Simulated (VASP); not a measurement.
# CoS (P4/nmm) in VASP: a series of runs

Runs on CoS. Level: PBEsol+D3(BJ). Tasks: single point.

Everything below comes from runs of VASP 6.6.1. Logs are shortened: lines on timing, memory, paths and dates and some standing lists are left out, and cuts for length are marked.

### Step 1. The cell of the first run

It takes space group P4/nmm (No. 129, tetragonal). Conventional cell: a = 3.623 Å, b = 3.623 Å, c = 5.013 Å, α = 90.00°, β = 90.00°, γ = 90.00°. Within 2.9 Å of Co (site symmetry -4m2) lie 4 S at 2.16 Å and 4 Co at 2.56 Å. S (site symmetry 4mm) has 4 Co at 2.16 Å within 2.9 Å.

### Step 2. Single point, PBEsol+D3(BJ), collinear spin, ferromagnetic start

INCAR reads:

```
  PREC = Accurate
  ENCUT = 520
  EDIFF = 1E-6
  ISMEAR = -1
  SIGMA = 0.3
  LREAL = False
  LASPH = True
  NELM = 150
  ALGO = Normal
  ISIF = 2
  LWAVE = False
  LCHARG = False
  ISPIN = 2
  MAGMOM = 2.5 2.5 0 0
  LORBIT = 11
  LMAXMIX = 4
  GGA = PS
  IVDW = 12
  NBANDS = 27
```

KPOINTS reads:

```
Automatic mesh
0
Gamma
  2 2 2
```

POSCAR reads:

```
CoS
1.0
    3.6233750000      0.0000000000      0.0000000000
    0.0000000000      3.6233750000      0.0000000000
    0.0000000000      0.0000000000      5.0128860000
Co S
2 2
Direct
    0.0000000000      0.0000000000      0.0000000000
    0.5000000000      0.5000000000      0.0000000000
    0.5000000000      0.0000000000      0.7650950000
    0.0000000000      0.5000000000      0.2349050000
```

Potentials or basis: VASP PAW PBE potentials, release 64 (Co, S).

Run with:

```
$ cat potpaw_PBE.64/Co/POTCAR potpaw_PBE.64/S/POTCAR > POTCAR
$ mpirun -np 1 vasp_std > vasp.out
```

OUTCAR:

```text
PREC = Accurate
   ENCUT = 520
   EDIFF = 1E-6
   ISMEAR = -1
   LREAL = False
   LASPH = True
   NELM = 150
   ISIF = 2
   ISPIN = 2
   LORBIT = 11
   GGA = PS
   IVDW = 12
 IVDW          = 12

 ion  position               nearest neighbor table
   1  0.000  0.000  0.000-   3 2.16   4 2.16   4 2.16   3 2.16   2 2.56   2 2.56   2 2.56   2 2.56

   2  0.500  0.500  0.000-   3 2.16   4 2.16   3 2.16   4 2.16   1 2.56   1 2.56   1 2.56   1 2.56

   3  0.500  0.000  0.765-   1 2.16   2 2.16   2 2.16   1 2.16
   4  0.000  0.500  0.235-   1 2.16   2 2.16   1 2.16   2 2.16

  LATTYP: Found a simple tetragonal cell.
 ALAT       =     3.6233750000
 C/A-ratio  =     1.3834852865

  Lattice vectors:

 A1 = (   3.6233750000,   0.0000000000,   0.0000000000)
 A2 = (   0.0000000000,   3.6233750000,   0.0000000000)
 A3 = (   0.0000000000,   0.0000000000,   5.0128860000)

Analysis of symmetry for initial positions (statically):
=====================================================================
 Subroutine PRICEL returns:
 Original cell was already a primitive cell.

 Routine SETGRP: Setting up the symmetry group for a
 simple tetragonal supercell.

 Subroutine GETGRP returns: Found 16 space group operations
 (whereof  8 operations were pure point group operations)
 out of a pool of 16 trial point group operations.

The static configuration has the point symmetry D_2d.
 The point group associated with its full space group is D_4h.

Analysis of symmetry for dynamics (positions and initial velocities):
=====================================================================
 Subroutine PRICEL returns:
 Original cell was already a primitive cell.

 Routine SETGRP: Setting up the symmetry group for a
 simple tetragonal supercell.

 Subroutine GETGRP returns: Found 16 space group operations
 (whereof  8 operations were pure point group operations)
 out of a pool of 16 trial point group operations.

The dynamic configuration has the point symmetry D_2d.
 The point group associated with its full space group is D_4h.

Analysis of structural, dynamic, and magnetic symmetry:
=====================================================================
 Subroutine PRICEL returns:
 Original cell was already a primitive cell.

 Routine SETGRP: Setting up the symmetry group for a
 simple tetragonal supercell.

 Subroutine GETGRP returns: Found 16 space group operations
 (whereof  8 operations were pure point group operations)
 out of a pool of 16 trial point group operations.

The overall configuration has the point symmetry D_2d.
 The point group associated with its full space group is D_4h.

 Subroutine INISYM returns: Found 16 space group operations
 (whereof  8 operations are pure point group operations),
 and found     1 'primitive' translations

----------------------------------------------------------------------------------------

                                     Primitive cell

  volume of cell :      65.8134

  direct lattice vectors                    reciprocal lattice vectors
     3.623375000  0.000000000  0.000000000     0.275985787  0.000000000  0.000000000
     0.000000000  3.623375000  0.000000000     0.000000000  0.275985787  0.000000000
     0.000000000  0.000000000  5.012886000     0.000000000  0.000000000  0.199485885

  length of vectors
     3.623375000  3.623375000  5.012886000     0.275985787  0.275985787  0.199485885

  position of ions in fractional coordinates (direct lattice)
     0.000000000  0.000000000  0.000000000
     0.500000000  0.500000000  0.000000000
     0.500000000  0.000000000  0.765095000
     0.000000000  0.500000000  0.234905000

  ion indices of the primitive-cell ions
   primitive index   ion index
                 1           1
                 2           2
                 3           3
                 4           4

----------------------------------------------------------------------------------------

 KPOINTS: Automatic mesh

Automatic generation of k-mesh.
 Grid dimensions read from file:
 generate k-points for:    2    2    2

 Generating k-lattice:

  Cartesian coordinates                     Fractional coordinates (reciprocal lattice)
     0.137992893  0.000000000  0.000000000     0.500000000  0.000000000  0.000000000
     0.000000000  0.137992893  0.000000000     0.000000000  0.500000000  0.000000000
     0.000000000  0.000000000  0.099742942     0.000000000  0.000000000  0.500000000

  Length of vectors
     0.137992893  0.137992893  0.099742942

  Shift w.r.t. Gamma in fractional coordinates (k-lattice)
     0.000000000  0.000000000  0.000000000

 Subroutine IBZKPT returns following result:
 ===========================================

 Found      6 irreducible k-points:

 Following reciprocal coordinates:
            Coordinates               Weight
  0.000000  0.000000  0.000000      1.000000
  0.500000  0.000000  0.000000      2.000000
  0.500000  0.500000  0.000000      1.000000
  0.000000  0.000000  0.500000      1.000000
[... 32 lines left out ...]
   NUPDOWN=      -1.0000    fix difference up-down
   EMIN   =  10.00;   EMAX   =-10.00  energy-range for DOS
   EFERMI =   0.00;   METHOD = LEGACY
   ISMEAR =    -1;   SIGMA  =   0.30  broadening in eV -4-tet -1-fermi 0-gaus
   EFERMI_NEDOS =   21; number of points for ismear=-14 and -15
   IALGO  =     38    algorithm
   IMIX   =      4    mixing-type and parameters
     AMIX     =   0.40;   BMIX     =  1.00
     AMIX_MAG =   1.60;   BMIX_MAG =  1.00
  volume/ion in A,a.u.               =      16.45       111.03
  Fermi-wavevector in a.u.,A,eV,Ry     =   1.259922  2.380908 21.597947  1.587404
  Thomas-Fermi vector in A             =   2.393458
   LORBIT       =     11    0 simple, 1 ext, 2 COOP (PROOUT), +10 PAW based schemes
   GGA     = PS    functional components
   LHFCALC =     F    Hartree Fock is set to
   AEXX    =    0.0000 exact exchange contribution
   IVDW    =    12    specifies the selected vdW correction
   LEPSILON=     F    determine dielectric tensor
   LRPA    =     F    only Hartree local field effects (RPA)
 spin polarized calculation
  energy-cutoff  :      520.00
  volume of cell :       65.81
 maximum number of plane-waves:      1788
 NGX is ok and might be reduce to    28
   NGX = 13   NGY = 13   NGZ = 19

 number of electron      30.0000011 magnetization       0.0006332

 Free energy of the ion-electron system (eV)
  ---------------------------------------------------
  ext. energy  EPLUGINS =         0.00000000
  ---------------------------------------------------
  free energy    TOTEN  =       -26.96581402 eV

  energy without entropy =      -26.10495305  energy(sigma->0) =      -26.53538354

 E-fermi :   6.4146     XC(G=0): -10.5587

 val. band max:        6.4083354721   @ k =   0.5000   0.5000   0.0000
 cond. band min:       6.5042494807   @ k =   0.5000   0.5000   0.5000
 fundamental gap:      0.0959140086
 Fermi energy:         6.4146361456

 spin component 1

 k-point     1 :       0.0000    0.0000    0.0000
  band No.  band energies     occupation
      1      -9.0687      1.00000
      2      -7.4197      1.00000
      3      -0.1523      1.00000
      4       1.1457      1.00000
      5       1.2041      1.00000
      6       1.2041      1.00000
[... 19 lines left out ...]
     26      18.7552      0.00000
     27      19.3341      0.00000
[... 126 lines left out ...]
      4      -0.4802      1.00000
      5       1.3126      1.00000
      6       1.3126      1.00000
[... 19 lines left out ...]
     26      15.9231      0.00000
     27      20.7297      0.00000
 Fermi energy:         6.4146361456

 spin component 2

 k-point     1 :       0.0000    0.0000    0.0000
  band No.  band energies     occupation
      1      -9.0687      1.00000
      2      -7.4198      1.00000
      3      -0.1523      1.00000
      4       1.1458      1.00000
      5       1.2041      1.00000
      6       1.2041      1.00000
[... 19 lines left out ...]
     26      18.7552      0.00000
     27      19.2825      0.00000
[... 127 lines left out ...]
      5       1.3126      1.00000
      6       1.3126      1.00000
[... 19 lines left out ...]
     26      15.9232      0.00000
     27      20.7297      0.00000

------------------------ aborting loop because EDIFF is reached ----------------------------------------

 Edisp (eV)   -1.07404

 E8    (eV) :    -0.6625

  FORCE on cell =-STRESS in cart. coord.  units (eV):
  Direction    XX          YY          ZZ          XY          YZ          ZX
  --------------------------------------------------------------------------------------
  -------------------------------------------------------------------------------------
  Total      -2.30528    -2.30528    -2.52069     0.00000     0.00000    -0.00000
  in kB     -56.12034   -56.12034   -61.36438     0.00000     0.00000    -0.00000
  external pressure =      -57.87 kB  Pullay stress =        0.00 kB

 VOLUME and BASIS-vectors are now :
 -----------------------------------------------------------------------------
  energy-cutoff  :      520.00
  volume of cell :       65.81
      direct lattice vectors                 reciprocal lattice vectors
     3.623375000  0.000000000  0.000000000     0.275985787  0.000000000  0.000000000
     0.000000000  3.623375000  0.000000000     0.000000000  0.275985787  0.000000000
     0.000000000  0.000000000  5.012886000     0.000000000  0.000000000  0.199485885

 POSITION                                       TOTAL-FORCE (eV/Angst)
 -----------------------------------------------------------------------------------
      0.00000      0.00000      0.00000         0.000000     -0.000000     -0.000000
      1.81169      1.81169      0.00000         0.000000      0.000000     -0.000000
      1.81169      0.00000      3.83533        -0.000000     -0.000000      0.589710
      0.00000      1.81169      1.17755         0.000000      0.000000     -0.589710
 -----------------------------------------------------------------------------------
    total drift:                                0.000000      0.000000     -0.000000

  FREE ENERGIE OF THE ION-ELECTRON SYSTEM (eV)
  ---------------------------------------------------
  free  energy   TOTEN  =       -28.0398565967 eV

  energy  without entropy=      -27.1789956266  energy(sigma->0) =      -27.60942611

 total charge

# of ion       s       p       d       tot
------------------------------------------
    1        0.439   0.603   7.522   8.564
    2        0.439   0.603   7.522   8.564
    3        1.336   2.310   0.000   3.646
    4        1.336   2.310   0.000   3.646
--------------------------------------------------
tot          3.549   5.826  15.044  24.420

 magnetization (x)

# of ion       s       p       d       tot
------------------------------------------
    1        0.000   0.000   0.000   0.000
    2        0.000   0.000   0.000   0.000
    3       -0.000  -0.000   0.000  -0.000
    4       -0.000  -0.000   0.000  -0.000
--------------------------------------------------
tot         -0.000  -0.000   0.000   0.000
```

Wall time 47 s (1 thread of Oxide Virtual Turin-like, shared host); peak memory 0.16 GiB.

Results:

```
Free energy                                           : -28.0399 eV
Pressure                                              : -5.8 GPa
Largest force                                         : 0.590 eV/Å
Band gap on the k mesh                                : zero (filled and empty bands overlap)
Net moment                                            : 0.00 μB per cell
Valence electrons inside the program's atomic spheres : Co 8.56; S 3.65
Dispersion energy per atom                            : -0.269 eV
```

Forces on the atoms (eV/Å):
```
Co   0.000  0.000  0.000
Co   0.000  0.000  0.000
S    0.000  0.000  0.590
S    0.000  0.000 -0.590
```

Levels at points of the mesh, in eV from the Fermi level:
Spin up:
```
           k point  band 11  band 12  band 13  band 14  band 15  band 16  band 17  band 18  band 19  band 20
(0.00, 0.00, 0.00)    -1.08    -1.00    -0.72    -0.72    -0.21     0.97     1.83     1.83     3.27     4.35
(0.50, 0.00, 0.00)    -2.23    -2.23    -1.53    -1.53     0.39     0.39     0.90     0.90     5.74     5.74
(0.50, 0.50, 0.00)    -2.71    -2.71    -1.38    -1.38    -1.04    -1.04    -0.01    -0.01     4.79     4.79
(0.00, 0.00, 0.50)    -1.09    -0.99    -0.61    -0.61    -0.21     0.65     1.44     1.44     4.88     5.28
(0.50, 0.00, 0.50)    -2.10    -2.10    -1.72    -1.72     0.99     0.99     1.02     1.02     4.82     4.82
(0.50, 0.50, 0.50)    -2.46    -2.46    -1.50    -1.50    -1.38    -1.38     0.09     0.09     6.41     6.41
```
Spin down:
```csv
k point,band 11,band 12,band 13,band 14,band 15,band 16,band 17,band 18,band 19,band 20
"(0.00, 0.00, 0.00)",-1.08,-1.00,-0.72,-0.72,-0.21,0.97,1.83,1.83,3.27,4.35
"(0.50, 0.00, 0.00)",-2.23,-2.23,-1.53,-1.53,0.39,0.39,0.90,0.90,5.74,5.74
"(0.50, 0.50, 0.00)",-2.71,-2.71,-1.38,-1.38,-1.04,-1.04,-0.01,-0.01,4.79,4.79
"(0.00, 0.00, 0.50)",-1.09,-0.99,-0.61,-0.61,-0.21,0.65,1.44,1.44,4.88,5.28
"(0.50, 0.00, 0.50)",-2.10,-2.10,-1.72,-1.72,0.99,0.99,1.02,1.02,4.82,4.82
"(0.50, 0.50, 0.50)",-2.46,-2.46,-1.50,-1.50,-1.38,-1.38,0.09,0.09,6.41,6.41
```

Caveat: the k points lie up to 0.87 Å⁻¹ apart, too coarse for converged energies and pressures of a metal; so wide a smearing shifts energies and pressures; the moments typed at the start vanished in this run; the PAW data sets were made with another functional, which shifts forces and pressure a little.

### Step 3. Single point, PBEsol+D3(BJ), collinear spin, ferromagnetic start

INCAR reads:

```
SYSTEM = CoS
  ALGO = Normal
  EDIFF = 1E-6
  ENCUT = 520
  GGA = PS
  ISIF = 2
  ISMEAR = -1
  ISPIN = 2
  IVDW = 12
  LASPH = .True.
  LCHARG = .False.
  LMAXMIX = 4
  LORBIT = 11
  LREAL = .False.
  LWAVE = .False.
  MAGMOM = 2.5 2.5 0 0
  NBANDS = 27
  NELM = 150
  PREC = Accurate
  SIGMA = 0.3
```

KPOINTS reads:

```
k-points
0
Gamma
  3 3 2
  0 0 0
```

POSCAR is that of step 2.

Potentials or basis: VASP PAW PBE potentials, release 64 (Co, S).

Run with:

```
$ cat potpaw_PBE.64/Co/POTCAR potpaw_PBE.64/S/POTCAR > POTCAR
$ mpirun -np 1 vasp_std > vasp.out
```

It took 38 s on 1 thread of Oxide Virtual Turin-like, shared host; peak memory 0.17 GiB.

Results (log left out):

| Property | Result |
| --- | --- |
| Free energy | -27.7411 eV |
| Pressure | -3.6 GPa |
| Largest force | 0.324 eV/Å |
| Band gap on the k mesh | zero (filled and empty bands overlap) |
| Net moment | 0.00 μB per cell |
| Valence electrons inside the program's atomic spheres | Co 8.56; S 3.65 |
| Dispersion energy per atom | -0.269 eV |

Forces on the atoms (eV/Å):
```
Co   0.000  0.000  0.000
Co   0.000  0.000  0.000
S    0.000  0.000 -0.324
S    0.000  0.000  0.324
```

Stress tensor (GPa, compression positive):
```
-4.35  0.00  0.00
 0.00 -4.35  0.00
 0.00  0.00 -2.03
```

Levels at points of the mesh, in eV from the Fermi level:
Spin up:
```tsv
k point	band 12	band 13	band 14	band 15	band 16	band 17	band 18	band 19
(0.00, 0.00, 0.00)	-0.90	-0.66	-0.66	-0.24	1.13	1.95	1.95	3.43
(0.00, 0.00, 0.50)	-0.86	-0.55	-0.55	-0.24	0.75	1.56	1.56	5.02
```
Spin down:
```csv
k point,band 11,band 12,band 13,band 14,band 15,band 16,band 17,band 18,band 19,band 20
"(0.00, 0.00, 0.00)",-1.10,-0.90,-0.65,-0.65,-0.24,1.13,1.95,1.95,3.43,4.43
"(0.00, 0.00, 0.50)",-1.10,-0.86,-0.55,-0.55,-0.24,0.75,1.56,1.56,5.02,5.41
```

Caveat: the k points lie up to 0.63 Å⁻¹ apart, too coarse for converged energies and pressures of a metal; so wide a smearing shifts energies and pressures; the moments typed at the start vanished in this run; the PAW data sets were made with another functional, which shifts forces and pressure a little. With open d or f shells a metallic result of PBEsol can be an artefact of self-interaction; +U or a hybrid may open a gap.

### Step 4. Single point, PBEsol+D3(BJ), collinear spin, ferromagnetic start

INCAR reads:

```
SYSTEM = CoS
ALGO = Normal
EDIFF = 1E-6
ENCUT = 520
GGA = PS
ISIF = 2
ISMEAR = -1
ISPIN = 2
IVDW = 12
LASPH = .True.
LCHARG = .False.
LMAXMIX = 4
LORBIT = 11
LREAL = .False.
LWAVE = .False.
MAGMOM = 2.5 2.5 0 0
NBANDS = 27
NELM = 150
PREC = Accurate
SIGMA = 0.3
```

KPOINTS reads:

```
k-points
0
Gamma
  4 4 3
  0 0 0
```

POSCAR is that of step 3.

Run with:

```
$ cat potpaw_PBE.64/Co/POTCAR potpaw_PBE.64/S/POTCAR > POTCAR
$ mpirun -np 1 vasp_std > vasp.out
```

It took 73 s on 1 thread of Oxide Virtual Turin-like, shared host; peak memory 0.18 GiB.

The run converged. Its results:

* Free energy: -27.7708 eV
* Pressure: -3.6 GPa
* Largest force: 0.349 eV/Å
* Band gap on the k mesh: zero (filled and empty bands overlap)
* Net moment: 0.00 μB per cell
* Valence electrons inside the program's atomic spheres: Co 8.56; S 3.65
* Dispersion energy per atom: -0.269 eV

Forces on the atoms (eV/Å):
```
Co   0.000  0.000  0.000
Co   0.000  0.000  0.000
S    0.000  0.000 -0.349
S    0.000  0.000  0.349
```

Stress tensor (GPa, compression positive):
```
-4.64  0.00  0.00
 0.00 -4.64  0.00
 0.00  0.00 -1.59
```

Levels at points of the mesh, in eV from the Fermi level:
Spin up:
```
           k point  band 12  band 13  band 14  band 15  band 16  band 17
(0.00, 0.00, 0.00)    -0.92    -0.68    -0.68    -0.26     1.11     1.93
(0.50, 0.00, 0.00)    -2.22    -1.47    -1.47     0.45     0.45     0.98
(0.50, 0.50, 0.00)    -2.67    -1.34    -1.34    -1.02    -1.02    -0.01
```
Spin down:
| k point | band 11 | band 12 | band 13 | band 14 | band 15 | band 16 | band 17 | band 18 |
| --- | --- | --- | --- | --- | --- | --- | --- | --- |
| (0.00, 0.00, 0.00) | -1.13 | -0.92 | -0.68 | -0.68 | -0.26 | 1.11 | 1.93 | 1.93 |
| (0.50, 0.00, 0.00) | -2.22 | -2.22 | -1.47 | -1.47 | 0.45 | 0.45 | 0.98 | 0.98 |
| (0.50, 0.50, 0.00) | -2.67 | -2.67 | -1.34 | -1.34 | -1.02 | -1.02 | -0.01 | -0.01 |

Caveat: the k points lie up to 0.43 Å⁻¹ apart, too coarse for converged energies and pressures of a metal; so wide a smearing shifts energies and pressures; the moments typed at the start vanished in this run; the PAW data sets were made with another functional, which shifts forces and pressure a little.

### Step 5. Single point, PBEsol+D3(BJ), collinear spin, ferromagnetic start

INCAR reads:

```
PREC = Accurate
ENCUT = 520
EDIFF = 1E-6
ISMEAR = -1
SIGMA = 0.3
LREAL = F
LASPH = T
NELM = 150
ALGO = Normal
ISIF = 2
LWAVE = F
LCHARG = T
ISPIN = 2
MAGMOM = 2.5 2.5 0 0
LORBIT = 11
LMAXMIX = 4
GGA = PS
IVDW = 12
LELF = T
LVHAR = T
NBANDS = 27
```

KPOINTS reads:

```
Automatic mesh
0
Gamma
  5 5 4
```

POSCAR is that of step 4.

Run with:

```
$ cat potpaw_PBE.64/Co/POTCAR potpaw_PBE.64/S/POTCAR > POTCAR
$ mpirun -np 1 vasp_std > vasp.out
```

Wall time 1.9 min (1 thread of Oxide Virtual Turin-like, shared host); peak memory 0.19 GiB.

Results (log left out):

```yaml
Free_energy: -27.7740 eV
Pressure: -3.7 GPa
Largest_force: 0.309 eV/Å
Band_gap_on_the_k_mesh: zero (filled and empty bands overlap)
Net_moment: 0.00 μB per cell
Valence_electrons_inside_the_program's_atomic_spheres: Co 8.56; S 3.65
Dispersion_energy_per_atom: -0.269 eV
```

Forces on the atoms (eV/Å):
```
Co   0.000  0.000  0.000
Co   0.000  0.000  0.000
S    0.000  0.000 -0.309
S    0.000  0.000  0.309
```

Stress tensor (GPa, compression positive):
```
-4.61  0.00  0.00
 0.00 -4.61  0.00
 0.00  0.00 -1.81
```

Levels at points of the mesh, in eV from the Fermi level:
Spin up:
```
           k point  band 13  band 14  band 15  band 16  band 17  band 18
(0.00, 0.00, 0.00)    -0.68    -0.68    -0.26     1.11     1.93     1.93
(0.00, 0.00, 0.50)    -0.57    -0.57    -0.26     0.73     1.54     1.54
```
Spin down:
```csv
k point,band 11,band 12,band 13,band 14,band 15,band 16,band 17,band 18,band 19,band 20
"(0.00, 0.00, 0.00)",-1.12,-0.92,-0.68,-0.68,-0.26,1.11,1.93,1.93,3.41,4.40
"(0.00, 0.00, 0.50)",-1.13,-0.88,-0.57,-0.57,-0.26,0.73,1.54,1.54,5.00,5.39
```

Caveat: the cell stands under tension; so wide a smearing shifts energies and pressures; the moments typed at the start vanished in this run; the PAW data sets were made with another functional, which shifts forces and pressure a little. With open d or f shells a metallic result of PBEsol can be an artefact of self-interaction; +U or a hybrid may open a gap.

The gap in the log of VASP goes by the Fermi energy; the results here count the filled bands.